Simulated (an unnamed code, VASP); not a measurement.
**Pd (fcc) in two plane-wave programs**

Aim: how closely do two programs agree when they are given the same cell, functional and k mesh? The cell is taken from a series of runs on this material, whose earlier steps may have relaxed, scaled, displaced or heated it; both programs get it as it stands.

Calculated with the unnamed code; plane waves, with VASP 6.6.1 beside it; r2SCANh with an exact-exchange share of 0.1.

## 1. Set-up

The structure is cubic, space group Fm-3m (No. 225). The conventional cell has a = 3.909 Å, b = 3.909 Å, c = 3.909 Å, α = 90.00°, β = 90.00°, γ = 90.00°. Pd has 12 Pd at 2.76 Å nearest.

Structure file:

```
Pd
1.0
     0.00000    1.95456    1.95456
     1.95456    0.00000    1.95456
     1.95456    1.95456    0.00000
Pd
1
Direct
  0.00000 0.00000 0.00000
```

## 2. VASP: single point, r2SCANh with an exact-exchange share of 0.1

A single point takes one fixed geometry, so differences don't come from the geometry; what else differs is listed under the comparison.

Lines of VASP's logs that name or quote its potential files are left out.

The run reads the wave functions of an earlier VASP run, which isn't shown here.

INCAR

```
SYSTEM = Pd
PREC = Accurate
ENCUT = 400
EDIFF = 1E-06
NELM = 100
ISMEAR = -1
SIGMA = 0.05
LREAL = .FALSE.
ALGO = Normal
LHFCALC = .TRUE.
AEXX = 0.1
METAGGA = R2SCAN
LASPH = .TRUE.
NBANDS = 11
PRECFOCK = Fast
LORBIT = 11
LWAVE = .FALSE.
LCHARG = .FALSE.
KPAR = 8
ISIF = 2
```

POSCAR

```
Pd
1.0
    0.0000000000      1.9545567221      1.9545567221
    1.9545567221      0.0000000000      1.9545567221
    1.9545567221      1.9545567221      0.0000000000
Pd
1
Direct
    0.0000000000      0.0000000000      0.0000000000
```

KPOINTS

```
Automatic mesh
0
Gamma
10 10 10
0 0 0
```

Potentials, in the order of the species: Pd (PBE family, release 64).

Run with:

```console
$ mpirun -np 8 vasp_std
```

Numbers of over 12 decimals in the logs are rounded to 6 here.

The log of the run:

```text
[banner, memory and clock lines left out]
running    8 mpi-ranks, on    1 nodes
 distrk:  each k-point on    1 cores,    8 groups
 distr:  one band on    1 cores,    1 groups

 POSCAR found type information on POSCAR Pd
 POSCAR found :  1 types and       1 ions
|                                                                             |
|           W    W    AA    RRRRR   N    N  II  N    N   GGGG   !!!           |
|           W    W   A  A   R    R  NN   N  II  NN   N  G    G  !!!           |
|           W    W  A    A  R    R  N N  N  II  N N  N  G       !!!           |
|           W WW W  AAAAAA  RRRRR   N  N N  II  N  N N  G  GGG   !            |
|           WW  WW  A    A  R   R   N   NN  II  N   NN  G    G                |
|           W    W  A    A  R    R  N    N  II  N    N   GGGG   !!!           |
|                                                                             |
|     For optimal performance we recommend to set                             |
|       NCORE = 2 up to number-of-cores-per-socket                            |
|     NCORE specifies how many cores store one orbital (NPAR=cpu/NCORE).      |
|     This setting can greatly improve the performance of VASP for DFT.       |
|     The default, NCORE=1 might be grossly inefficient on modern             |
|     multi-core architectures or massively parallel machines. Do your        |
|     Unfortunately you need to use the default for GW and RPA                |
|     calculations (for HF NCORE is supported but not extensively tested      |
|     yet).                                                                   |
|                                                                             |

|                                                                             |
|               ----> ADVICE to this user running VASP <----                  |
|                                                                             |
|     You enforced a specific xc type in the INCAR file but a different       |
|     [... a line on the potential file left out ...]
|     I HOPE YOU KNOW WHAT YOU ARE DOING!                                     |
|                                                                             |

 LDA part: xc-table for (None), standard interpolation
 found WAVECAR, reading the header
 POSCAR, INCAR and KPOINTS ok, starting setup
 FFT: planning ... GRIDC
 FFT: planning ... GRID_SOFT
 FFT: planning ... GRID
 reading WAVECAR
 the WAVECAR file was read successfully
 initial charge from wavefunction
 entering main loop
       N       E                     dE             d eps       ncg     rms          rms(c)
DAV:   1    -0.217532222291E+02   -0.21753E+02   -0.36709E-01  1463   0.317E+00    0.101E+00
DAV:   2    -0.217415479981E+02    0.11674E-01   -0.41180E-02  1277   0.198E+00    0.468E-01
DAV:   3    -0.217418482965E+02   -0.30030E-03   -0.77288E-03  1274   0.776E-01    0.295E-01
DAV:   4    -0.217420947109E+02   -0.24641E-03   -0.26733E-04  1264   0.142E-01    0.185E-01
DAV:   5    -0.217421118393E+02   -0.17128E-04   -0.16969E-05  1246   0.334E-02    0.110E-01
DAV:   6    -0.217421150864E+02   -0.32472E-05   -0.52609E-06  1291   0.183E-02    0.654E-02
DAV:   7    -0.217421163103E+02   -0.12239E-05   -0.22771E-06  1298   0.122E-02    0.393E-02
DAV:   8    -0.217421167288E+02   -0.41844E-06   -0.10428E-06  1210   0.824E-03
   1 F= -.21742117E+02 E0= -.21739410E+02  d E =-.541320E-02
```

Parts of OUTCAR (step 2):

```text
ion  position               nearest neighbor table
   1  0.000  0.000  0.000-

  LATTYP: Found a face centered cubic cell.
 ALAT       =     3.9091134442

 Subroutine GETGRP returns: Found 48 space group operations
 (whereof 48 operations were pure point group operations)

The static configuration has the point symmetry O_h .

 Found     47 irreducible k-points:

   k-points           NKPTS =     47   k-points in BZ     NKDIM =   1000   number of bands    NBANDS=     11

   dimension x,y,z NGX =    18 NGY =   18 NGZ =   18
   dimension x,y,z NGXF=    36 NGYF=   36 NGZF=   36

   ENCUT  =  400.0 eV  29.40 Ry    5.42 a.u.   4.51  4.51  4.51*2*pi/ulx,y,z

   NELECT =      10.0000    total number of electrons

 k-points in reciprocal lattice and weights: Automatic mesh
   0.00000000  0.00000000  0.00000000       0.001
   0.10000000  0.00000000  0.00000000       0.008
   0.20000000  0.00000000  0.00000000       0.008
   0.30000000  0.00000000  0.00000000       0.008
   0.40000000  0.00000000  0.00000000       0.008
   0.50000000  0.00000000  0.00000000       0.004
   0.10000000  0.10000000  0.00000000       0.006
   0.20000000  0.10000000  0.00000000       0.024
   0.30000000  0.10000000  0.00000000       0.024
[...]
-0.30000000  0.40000000  0.20000000       0.024
  -0.30000000  0.50000000  0.20000000       0.012

  exchange ACFDT corr.  =         0.00000000  see jH, gK, PRB 81, 115126

 average (electrostatic) potential at core
       1 -72.4009

 E-fermi :   9.1150

 k-point     1 :       0.0000    0.0000    0.0000
  band No.  band energies     occupation
    ...
      2       5.9678      2.00000
      3       5.9678      2.00000
      4       5.9678      2.00000
      5       7.5320      2.00000
      6       7.5320      2.00000
      7      27.8373      0.00000
      8      32.8040      0.00000
      9      32.8040      0.00000
     10      32.8040      0.00000
     11      34.4890      0.00000

 k-point     2 :       0.1000    0.0000    0.0000
  band No.  band energies     occupation
    ...
      2       5.8523      2.00000
      3       6.0940      2.00000
      4       6.0940      2.00000
      5       7.4849      2.00000
      6       7.4849      2.00000
      7      28.1738      0.00000
      8      30.7469      0.00000
      9      33.2132      0.00000
     10      33.2132      0.00000
     11      34.5028      0.00000

 k-point     3 :       0.2000    0.0000    0.0000
  band No.  band energies     occupation
    ...
      2       5.7997      2.00000
      3       6.2677      2.00000
      4       6.2677      2.00000
      5       7.5605      2.00000
      6       7.5606      2.00000
      7      26.8518      0.00000
      8      29.1120      0.00000
      9      34.1700      0.00000
     10      34.1700      0.00000
     11      34.4980      0.00000

  Total       -0.0704033     -0.0704033     -0.0704033     -0.0000000     -0.0000000      0.0000000
  in kB       -7.5531664     -7.5531664     -7.5531664     -0.0000000     -0.0000000      0.0000000
  external PRESSURE =      -7.5531664 kB  Pullay stress =       0.0000000 kB

  energy-cutoff  :      400.00
  volume of cell :       14.93
      direct lattice vectors                 reciprocal lattice vectors
     0.000000000  1.954556722  1.954556722    -0.255812479  0.255812479  0.255812479
     1.954556722  0.000000000  1.954556722     0.255812479 -0.255812479  0.255812479
     1.954556722  1.954556722  0.000000000     0.255812479  0.255812479 -0.255812479

 POSITION                                       TOTAL-FORCE (eV/Angst)
 -----------------------------------------------------------------------------------
      0.00000      0.00000      0.00000         0.000000      0.000000      0.000000
 -----------------------------------------------------------------------------------
    total drift:                                0.000000     -0.000000      0.000000

  FREE ENERGIE OF THE ION-ELECTRON SYSTEM (eV)
  ---------------------------------------------------
  free  energy   TOTEN  =       -21.7421167288 eV

  energy  without entropy=      -21.7367035260  energy(sigma->0) =      -21.73941013

 total charge
# of ion       s       p       d       tot
------------------------------------------
    1        0.514   0.427   8.562   9.503

[... 3 further parts left out ...]
```

The run ends at a pressure of -0.76 GPa.

## 3. The unnamed code: single point, r2SCANh with an exact-exchange share of 0.1

The unnamed code runs on its default PAW (the set named soft_2) files.

The same cell, functional, mesh and smearing now go to the unnamed code.

input.yaml

```yaml
crystal:
  lattice:
    - [0.0, 1.9545567221, 1.9545567221]
    - [1.9545567221, 0.0, 1.9545567221]
    - [1.9545567221, 1.9545567221, 0.0]
  atoms:
    - { symbol: Pd, position: [0.0, 0.0, 0.0] }
basis:
  ecutwfc: 500
  xc_grid: 2
hamiltonian:
  xc: r2scanh
kpoints:
  mp_grid: { grid: [10, 10, 10] }
scf:
  occupations: { method: fermi_dirac, width: 0.05 }
  max_iter: 150
output:
  forces: true
  stress: true
checkpoint:
  write: "../Pd.r2scanh.run"
  compress: false
  write_wavefunctions: false
  write_every: 100000
```

Run with:

```console
$ dft run input.yaml --threads 8 --pin off --max-ram 13189MiB --backend cpu --events-out ev --progress --plain --runs-dir out
```

The log of the run:

```text
Warning: output.stress: scf.convergence.dr2_threshold = 1e-7 eV (the SCF's general default) is looser than the 1e-10 eV advised for a printed stress (1e-10 eV for each atom of the cell: 1). What an SCF threshold leaves in a stress goes as its square root, and in the free energy as the threshold itself, and one threshold admits the most on a small cell: [figures from the program's tests cut] Set scf.convergence.dr2_threshold to 1e-10 eV or tighter. The threshold is an SCF's pass mark: one that does not reach it within its budget of iterations ends unconverged, or closes short of it on a stop that the run arms, and scf.convergence.dr2_threshold's page says what that costs each kind of run
Warning: output.stress: scf.exx.energy_threshold = 1e-6 eV is looser than the 1e-8 eV advised for a stress under a hybrid functional (1e-8 eV for each atom of the cell: 1). Every SCF of the exchange loop can meet its threshold on dr2 while the loop round them stops early: no threshold on dr2 bounds what that leaves in the stress. Set scf.exx.energy_threshold to 1e-8 eV or tighter. The threshold is the loop's pass mark: a loop that does not reach it within its budget of cycles ends unconverged, and scf.exx.energy_threshold's page has the law
Engine: dft, x86_64-unknown-linux-gnu
Pseudopotentials: kind: paw
Pseudopotential: Pd, paw, valence charge 18, recommended cutoff 500 eV (meta_gga), Pd.paw
Functional definition: r2SCANh
  parameter a = 0.1
  parameter k0 = 0.174
  parameter k1 = 0.065
  parameter a1 = 4.9479
  exchange = (1 - a)*r2scan_x(k0 = k0, k1 = k1, a1 = a1) + a*exact_x
  correlation = r2scan_c
Crystal: 1 atoms, lattice volume = 14.934 Å³
Basis set: ecut = 500 eV, 339 PW (Γ), exchange–correlation on 48×48×48 points (8 copies of the dense FFT grid, shifted against one another)
Bands: 13, of which v1, the nominal top of the filled ones, is band 9 counted from 1 (8 counted from 0)
Symmetry: 48 space group operations
Space group: Fm-3m (ITA 225), of the structure as read, at distance tolerance 2.5e-5 Å
k-points: 47 of 1000
Non-local potential: Pd, projectors of the file, l = 0: 2, l = 1: 2, l = 2: 2, l = 3: 1
PAW form: soft (Blöchl's): semilocal exchange-correlation on the pseudo side does not see the compensation charge
PAW frozen core: Pd, regenerated for the run's functional, and the local potential with it (the file was generated under x = pbe(κ = 0.804, μ = 0.219515), c = pbe(β = 0.066725))
PAW one-centre angular grid: Pd, 590 points (default); XC on 160 Gauss nodes
Initial density: superposition of atomic densities (neutral atoms: chi_scale 0, normalization atom), corrected by the library's trained network
Initial wavefunctions: pseudopotential atomic-orbital guess
Functional: x = r2scan, c = r2scan; τ floored in thin density (d = 2e-4 eV/Å³), warm-up for x = 0.9 r2scan + 0.1 exact, c = r2scan; τ floored in thin density (d = 2e-4 eV/Å³)
SCF iter   1: F=—  HF=-6985.751706 eV  |F-HF|=—  |Δ(HF+E_count)|=         —  Δρ=2.12e-2  dr2=5.00e-2  dr2_τ=9.23e-3  ethr=1.77e-3  ⟨swp⟩=8.3  Hψ=2826  notcnv=0
preconditioner: auto → none  [metal: Δε(μ)=0.022 eV  Ē_g=14.827 eV  σ=0.050 eV  W_gap=0.11  n_scr=8 (ndim 8)  ℏωp=30.4 eV  f_vac=0.000  D(μ)=1.77/eV (n_scr^D=26)  sad-step TF]
iter 2 solved again at ethr=2.31e-5 eV; its pass at ethr=2.78e-4 eV (dr2=4.16e-3 eV) is discarded
SCF iter   2: F=—  HF=-6985.757780 eV  |F-HF|=—  |Δ(HF+E_count)|=   6.07e-3  Δρ=9.01e-3  dr2=4.04e-3  dr2_τ=1.16e-3  ethr=2.31e-5  ⟨swp⟩=2.0  Hψ=2344  notcnv=0  defer=2
SCF iter   3: F=—  HF=-6985.759462 eV  |F-HF|=—  |Δ(HF+E_count)|=   1.68e-3  Δρ=4.52e-3  dr2=2.69e-3  dr2_τ=1.32e-4  ethr=2.24e-5  ⟨swp⟩=2.0  Hψ=1135  notcnv=0  defer=1
SCF iter   4: F=—  HF=-6985.759116 eV  |F-HF|=—  |Δ(HF+E_count)|=   3.46e-4  Δρ=9.82e-4  dr2=1.53e-4  dr2_τ=4.43e-6  ethr=1.49e-5  ⟨swp⟩=2.2  Hψ=1140  notcnv=0  defer=1
SCF iter   5: F=—  HF=-6985.759142 eV  |F-HF|=—  |Δ(HF+E_count)|=   2.66e-5  Δρ=3.56e-4  dr2=1.54e-5  dr2_τ=2.23e-6  ethr=8.52e-7  ⟨swp⟩=3.0  Hψ=1296  notcnv=0  defer=1
SCF iter   6: F=—  HF=-6985.759141 eV  |F-HF|=—  |Δ(HF+E_count)|=   1.81e-6  Δρ=1.60e-4  dr2=3.42e-6  dr2_τ=1.50e-7  ethr=8.53e-8  ⟨swp⟩=2.0  Hψ=1056  notcnv=0
SCF iter   7: F=—  HF=-6985.759140 eV  |F-HF|=—  |Δ(HF+E_count)|=   5.51e-7  Δρ=4.37e-5  dr2=2.69e-7  dr2_τ=1.28e-8  ethr=1.90e-8  ⟨swp⟩=2.1  Hψ=1056  notcnv=0
SCF iter   8: F=—  HF=-6985.759140 eV  |F-HF|=—  |Δ(HF+E_count)|=   4.19e-8  Δρ=4.50e-6  dr2=2.66e-9  dr2_τ=4.24e-11  ethr=1.49e-9  ⟨swp⟩=3.0  Hψ=1238  notcnv=0
SCF iter   9: F=-6985.759140 eV  HF=-6985.759140 eV  |F-HF|=5.64e-11  |Δ(HF+E_count)|=  7.19e-11  Δρ=8.58e-7  dr2=1.01e-10  dr2_τ=4.36e-12  ethr=1.48e-11  ⟨swp⟩=3.0  Hψ=1320  notcnv=0
SCF 1 converged in 9 iterations: F = -6985.759140 eV  dr2 = 1.01e-10
  greatest PAW one-centre occupation: 1.003 electrons in one spin orbital (limit 2), on the Pd atom at site 0 (counted from 0), in its partial waves of l = 0
Initial density: handed on by an earlier stage of this run
Initial wavefunctions: those handed on with the density
Functional: x = 0.9 r2scan + 0.1 exact, c = r2scan; τ floored in thin density (d = 2e-4 eV/Å³)
Frozen-core exchange: fock
iter 1 solved again at ethr=2.28e-5 eV; its pass at ethr=1.00e-1 eV (dr2=4.10e-3 eV) is discarded
SCF iter   1: F=—  HF=-6985.216443 eV  |F-HF|=—  |Δ(HF+E_count)|=         —  Δρ=5.91e-3  dr2=4.97e-3  dr2_τ=3.48e-4  ethr=2.28e-5  ⟨swp⟩=3.5  Hψ=2559  notcnv=0
preconditioner: auto → none  [metal: Δε(μ)=0.062 eV  Ē_g=15.752 eV  σ=0.050 eV  W_gap=0.29  n_scr=8 (ndim 8)  ℏωp=30.4 eV  f_vac=0.000  D(μ)=0.80/eV (n_scr^D=8)]
SCF iter   2: F=—  HF=-6985.218265 eV  |F-HF|=—  |Δ(HF+E_count)|=   1.82e-3  Δρ=2.68e-3  dr2=4.98e-4  dr2_τ=1.08e-4  ethr=2.28e-5  ⟨swp⟩=3.0  Hψ=1409  notcnv=0
SCF iter   3: F=—  HF=-6985.218611 eV  |F-HF|=—  |Δ(HF+E_count)|=   3.46e-4  Δρ=1.42e-3  dr2=2.45e-4  dr2_τ=9.31e-6  ethr=1.61e-6  ⟨swp⟩=3.0  Hψ=1174  notcnv=0
SCF iter   4: F=—  HF=-6985.218729 eV  |F-HF|=—  |Δ(HF+E_count)|=   1.19e-4  Δρ=2.13e-4  dr2=6.18e-6  dr2_τ=1.50e-7  ethr=9.36e-7  ⟨swp⟩=3.0  Hψ=1258  notcnv=0
SCF iter   5: F=-6985.218737 eV  HF=-6985.218738 eV  |F-HF|=2.05e-8  |Δ(HF+E_count)|=   8.15e-6  Δρ=7.05e-5  dr2=9.31e-7  dr2_τ=1.01e-8  ethr=1.21e-8  ⟨swp⟩=2.9  Hψ=1289  notcnv=0  defer=1
SCF 2 stopped early in 5 iterations: F = -6985.218737 eV  dr2 = 9.31e-7
  greatest PAW one-centre occupation: 1.004 electrons in one spin orbital (limit 2), on the Pd atom at site 0 (counted from 0), in its partial waves of l = 0
hybrid outer 1: dexx = +3.683e-3 eV, tail = 3.16e-6 eV
Frozen-core exchange: fock
SCF iter   1: F=—  HF=-6985.218795 eV  |F-HF|=—  |Δ(HF+E_count)|=         —  Δρ=3.60e-5  dr2=3.34e-7  dr2_τ=3.01e-8  ethr=8.77e-8  ⟨swp⟩=3.8  Hψ=1392  notcnv=0
preconditioner: auto → none  [insulator: Δε(μ)=0.189 eV  Ē_g=15.727 eV  σ=0.050 eV  W_gap=0.64  n_scr=8 (ndim 8)  ℏωp=30.4 eV  f_vac=0.000  D(μ)=0.60/eV (n_scr^D=0)]
SCF iter   2: F=—  HF=-6985.218796 eV  |F-HF|=—  |Δ(HF+E_count)|=   7.79e-7  Δρ=1.97e-5  dr2=5.15e-8  dr2_τ=5.71e-9  ethr=5.76e-10  ⟨swp⟩=3.0  Hψ=1345  notcnv=0
SCF iter   3: F=-6985.218796 eV  HF=-6985.218796 eV  |F-HF|=3.87e-9  |Δ(HF+E_count)|=   1.48e-7  Δρ=1.20e-5  dr2=1.07e-8  dr2_τ=1.19e-9  ethr=7.31e-11  ⟨swp⟩=3.1  Hψ=1448  notcnv=0  defer=2
SCF 3 converged in 3 iterations: F = -6985.218796 eV  dr2 = 1.07e-8
  Residual-converged pass: ⟨swp⟩=2.3  Hψ=1035  notcnv=0  max |occ|·‖R‖ = 2.3e-6 eV (tolerance 2.4e-6 eV)  dr2=1.07e-8  dr2_τ=1.19e-9  dr2_onsite=5.27e-10  max |Δocc| = 2.7e-13
hybrid outer 2: dexx = +1.445e-6 eV, tail = 2.50e-8 eV, Δε = 5.99e-3 eV (about 4.90e-4 eV left of the loop's levels)
hybrid SCF converged: 2 outer / 8 inner (+9 warm-up), last move |dexx| = 1.45e-6 eV, tail = 2.50e-8 eV
Stability not checked: this state was not tested for a lower state beside it, because the functional holds exact exchange (a hybrid, or Hartree-Fock), whose exchange loop this test does not read (fock_operator; see scf.lower_state_search)
Free energy (F): -6985.218796 eV
Frozen-core exchange: fock
Harris-Foulkes:  -6985.218796 eV  (|F-HF|=3.87e-9)
Internal energy: -6985.212860 eV  (E = F + TS)
E sigma→0 (E₀):  -6985.215828 eV
Entropy (-TS):   -0.005936 eV (-5.936 meV/atom)
Fermi energy:    18.975539 eV
--- Per-component energies (eV) ---
  E_band       = -176.511026
  E_kinetic    = 516.288247
  E_local      = -1772.799269  (includes V_loc(G=0)·N_el)
  E_nonlocal   = 217.773260
  E_hartree    = 722.297399
  E_xc         = -146.017236
  E_vxc        = -210.533427  (∫ρ·V_xc dr)
  E_exx        = -31.293472  (= α·E_x^exact, valence–valence)
  E_paw        = -3754.857817  (= ΣΔE_a)
  E_vpaw       = -324.220918  (= ΣTr[D̂ρ^β])
  E_aug_tail   = 0.000105  (compensation charges beyond the density's cutoff)
  E_vtau       = 14.976542  (kinetic-family band-sum trace: ∫τ·v_τ [+ j·A + Jᵃ·Aᵃ] dr)
  E_ewald      = -2735.991953
  E_core_change = -0.612124  (= ΣΔE_core)
  E_smearing   = -0.005936  (= −TS)
  E_closure    = -0.000000  (closes the sum)
  Σ components = -6985.218796   (vs F -6985.218796, Δ=0.00e0)
--- Forces (eV/Å), atoms counted from 1 ---
  atom   1  Pd     0.00000000    -0.00000000    -0.00000000
  max |Σ_I F_I| component: 4.21e-30 eV/Å
--- Stress (GPa, compression-positive) ---
       -1.154325       0.000000      -0.000000
        0.000000      -1.154325      -0.000000
        0.000000      -0.000000      -1.154325
  P = ⅓ Tr σ = -1.1543 GPa (-11.543 kbar)
--- Band table (eV; the first three rows and the last of 47) ---
  k-point 0: bands = [... 5 lower, 15.8336, 15.8336, 15.8336, 17.3951, 17.3951, 37.4085]
  k-point 1: bands = [... 5 lower, 15.7203, 15.9604, 15.9604, 17.3484, 17.3484, 37.7637]
  k-point 2: bands = [... 5 lower, 15.6760, 16.1330, 16.1330, 17.4225, 17.4225, 36.6453]
  k-point 46: bands = [... 5 lower, 14.6656, 16.1148, 17.5102, 19.4850, 27.6201, 30.4185]
  guard bands above this table: 2 of the run's 13 bands. The solve was not asked for them (output.publish_guard_bands: true or output.eigenvalues: true publishes all)
```

It took 15 s on 8 threads of AMD EPYC 7R43 (Zen 3), shared host.

The column dr2 measures how far the density is from self-consistency, as an energy; F and HF (Harris–Foulkes) agree once it is small.

The run ends at a pressure of -1.15 GPa.

## 4. Comparison

Known differences besides the potentials themselves: exact exchange at q = 0 is treated differently, which shows on coarse meshes; VASP keeps PBE cores, the unnamed code makes them for the functional; the data sets hold 18 valence electrons in the unnamed code (on its default PAW (the set named soft_2) files) and 10 in VASP; the cutoff is 500 eV in the unnamed code and 400 eV in VASP; VASP takes a coarser grid for exact exchange (PRECFOCK = Fast). Total energies have different zeros and are not compared.

Both answers:

| quantity | unnamed code | VASP | difference |
| --- | --- | --- | --- |
| pressure (GPa) | -1.15 | -0.76 | -0.40 |

## 5. Summary of results

* difference in pressure (single point, r2SCANh with an exact-exchange share of 0.1): -0.40 GPa

What this shows: The difference in pressure is -0.40 GPa (single point, r2SCANh with an exact-exchange share of 0.1), within the 1 GPa picked in this series as the mark of a large difference. The data sets hold unlike numbers of valence electrons (18 in the unnamed code and 10 in VASP), so part of the differences may come from the potentials. How closely two codes agree says nothing of how well the functional describes the real material.

[Lines on the potential files, build, host, timing and source positions are cut from VASP's logs without a mark.]

[Logs are printed without paths, hosts, clocks, repeated set-up lines and the standing remarks that a program may print on its own settings, such as how far it seeks lower states.]

[Hosts, paths, dates, database ids (printed as entryN), source tags and the programs' standing remarks are cut or masked in the printed files.]

[VASP runs that did not converge can be left out without a line of their own.]
